Blue laser light at 488 nm was scattered back from bulk InAs of [111] orientation at 140 K, and the spectra were taken with parallel and crossed polarization. Two lines appeared. The one at 217 cm⁻¹ is seen in both settings, the one at 239 cm⁻¹ mainly in the parallel one, and the selection rules identify them as the transverse (TO) and longitudinal (LO) optical phonons. The work is "Raman sensitivity to crystal structure in InAs nanowires" (2011, arXiv:1112.5726), where the bulk crystal serves as the zincblende reference for nanowires of mixed structure.

quantity, as the paper describes it   measured  unit  conditions  method                                         source
Raman mode: TO phonon at zone centre  217       cm⁻¹  140 K       polarized micro-Raman, 488 nm, backscattering  this paper

The value is given where the lines are assigned, and the same number is used for the TO mode of the nanowires, so it may be a nominal label for the mode and not a fitted position. The paper states no error for it, and no frequency calibration or check for heating by the laser.

The target is a mean miss of 3 % or less, which for a single quantity is its own miss, here about 6.5 cm⁻¹. That is enough to tell TO from LO, which lie 22 cm⁻¹ apart, and a harmonic calculation can hardly claim more, since anharmonicity typically lowers optical modes by 1 to 3 % (recalled). It would not separate the modes at 212 and 217 cm⁻¹ that overlap in the nanowires.

The climb starts with LDA, the simplest functional and in general no dearer than the others. It tends to make lattices slightly too small and is usually good to a few percent for the phonons of semiconductors. The VASP run first relaxes the cell. Then IBRION = 6 with NFREE = 2 moves the atoms by 0.015 Å (POTIM) in both directions and builds the force constants from the resulting forces. Two atoms suffice, because at the zone centre all primitive cells move alike.

The input:

    === INCAR.step1 ===
    SYSTEM = InAs
    PREC = Accurate
    ENCUT = 600
    EDIFF = 1E-8
    ISMEAR = 0
    SIGMA = 0.03
    LREAL = .FALSE.
    LASPH = .TRUE.
    NELM = 80
    ALGO = Normal
    ISIF = 3
    LWAVE = .FALSE.
    LCHARG = .FALSE.
    IBRION = 2
    NSW = 40
    EDIFFG = -0.002
    === INCAR.step2 ===
    SYSTEM = InAs
    PREC = Accurate
    ENCUT = 600
    EDIFF = 1E-8
    ISMEAR = 0
    SIGMA = 0.03
    LREAL = .FALSE.
    LASPH = .TRUE.
    NELM = 80
    ALGO = Normal
    ISIF = 2
    LWAVE = .FALSE.
    LCHARG = .FALSE.
    IBRION = 6
    NFREE = 2
    POTIM = 0.015
    NSW = 1
    === KPOINTS ===
    regular mesh
    0
    G
      10 10 10
      0 0 0
    === POSCAR at the start ===
    InAs
    1.0
        0.0000000000      3.0160780147      3.0160780147
        3.0160780147      0.0000000000      3.0160780147
        3.0160780147      3.0160780147      0.0000000000
      In              As
         1     1
    Direct
         0.0000000000000000    0.0000000000000000    0.0000000000000000
         0.2500000000000000    0.2500000000000000    0.2500000000000000
    === PAW datasets ===
    In_d As (LDA set)
    [the cell comes from an earlier relaxation]

Run as:

    cp INCAR.step1 INCAR
    mpirun -np 1 vasp_std > vasp.out
    cp CONTCAR POSCAR
    cp INCAR.step2 INCAR
    mpirun -np 1 vasp_std > vasp.out

What it prints ([...] marks what is left out):

    --- OSZICAR ---
    [last line of the first step]
       1 F= -.90290703E+01 E0= -.90290471E+01  d E =-.902907E+01
    --- OUTCAR ---
     Subroutine INISYM returns: Found 24 space group operations
     Found     47 irreducible k-points:
       k-points           NKPTS =     47   k-points in BZ     NKDIM =     47   number of bands    NBANDS=     13
    [...]
       1 f  =    6.380216 THz    40.088079 2PiTHz  212.821093 cm-1    26.386441 meV
       2 f  =    6.380216 THz    40.088079 2PiTHz  212.821093 cm-1    26.386441 meV
       3 f  =    6.380216 THz    40.088079 2PiTHz  212.821093 cm-1    26.386441 meV
       4 f/i=    0.002823 THz     0.017739 2PiTHz    0.094174 cm-1     0.011676 meV
       5 f/i=    0.002823 THz     0.017739 2PiTHz    0.094174 cm-1     0.011676 meV
       6 f/i=    0.002823 THz     0.017739 2PiTHz    0.094174 cm-1     0.011676 meV

Time: 7.2 min of wall time (7.2 min of CPU time) on 1 MPI rank of AMD EPYC 7R13 (Zen 3), shared host; peak memory 0.35 GiB.

The result stands in the first three frequency lines, which are identical, as the T2 symmetry requires. They would split into TO and LO only if the macroscopic electric field of the LO mode were included. The last three lines are rigid translations, and their tiny imaginary values are numerical noise.

quantity              level  computed  measured  computed − measured  CPU time in min (processor)
TO phonon, T2 (cm⁻¹)  LDA    212.8     217       −4.2 (−1.9 %)        7.2 (EPYC 7R13)

LDA meets the target, so the climb stops here. Whether the agreement is earned is another matter.

The calculation holds the nuclei still, whereas the crystal was at 140 K. The paper finds that the bulk TO line falls by 0.0090 cm⁻¹ per kelvin between 120 and 230 K (no error is given), ascribes this to anharmonicity and thermal expansion, and takes the slope as constant in the upper range below the Debye temperature of 255 K. Extending that line to 0 K raises the reference by about 1.3 cm⁻¹ and the miss to about 2.5 %. This is probably too small a correction: the phonon energy of 26.4 meV exceeds the thermal energy even at 230 K, so the slope should still be steepening. A truly harmonic reference would put LDA close to the limit, on one side or the other.

The cell also flatters LDA. Its lattice constant is 6.032 Å, against a usual room-temperature value of 6.06 Å (recalled), and shorter bonds are stiffer.

A third error probably acts the other way. Real InAs has a gap of roughly 0.4 eV (recalled), but the LDA cell is metallic on a mesh and with a narrow smearing that were chosen for a semiconductor. The output shows it: F and E0 would coincide if every level were full or empty, yet they differ by about 0.02 meV. Partly filled levels at the valence-band top can respond to the displacement and soften the mode. How much they do so here is unknown; denser meshes would help to tell. Spin-orbit coupling, which this input lacks, splits those levels but need not open a gap.

The other levels were run for the same phonon.

quantity              level   computed  measured  computed − measured  CPU time in min (processor)
TO phonon, T2 (cm⁻¹)  PBE     197.2     217       −19.8 (−9.1 %)       22 (Xeon 8375C)
                      PBEsol  207.0               −10.0 (−4.6 %)       12 (EPYC 7R13)
                      r2SCAN  210.1               −6.9 (−3.2 %)        23 (Xeon 8488C)

None of them meets the target, though r2SCAN fails so narrowly that a small error in the measured line could change its verdict, and the times, taken partly on different processors, do not separate the levels. PBE and PBEsol are metallic on the mesh too. Their misses follow their cells: relative to LDA, the volume grows by about 3 % in PBEsol and 8 % in PBE, and the frequency falls by nearly the same percentages. By this trend LDA would lose some 3 cm⁻¹ at 6.06 Å, and all three would then lie about 7 cm⁻¹ below the line at 140 K. That is at the edge of the target, since the crystal at 140 K is slightly smaller than at room temperature; against a harmonic reference the miss would be larger.

r2SCAN breaks the pattern. Its lattice constant of 6.11 Å is longer than that of PBEsol, yet its frequency is higher, about 5 cm⁻¹ above the trend. It is also the only level not found metallic, though its gap on the mesh, 0.08 eV, is less than three smearing widths, so the levels at its edges are still slightly part-filled. Its stiffer mode may come from the functional, from weaker spurious softening, or in part from frozen cores made with PBE; these runs cannot say which. Phonons computed by all four at the measured cell would remove the effect of volume.

The LO line remains untested: it needs Born charges and a dielectric constant, for which r2SCAN has no linear-response run and a metallic cell no sound basis.

LDA meets the target at the first rung, 1.9 % below the measured TO frequency. The trend across the other runs suggests that it owes much of its lead over PBE and PBEsol to its smaller cell. With cell and temperature both allowed for, it would probably miss the target too, unless spurious metallic softening makes up the difference, so the agreement rests at least partly on cancellation.

1 further measured value of the paper is not compared: no like quantity was computed, the conditions lie outside the computed range, the units could not be converted, or the value follows from others.
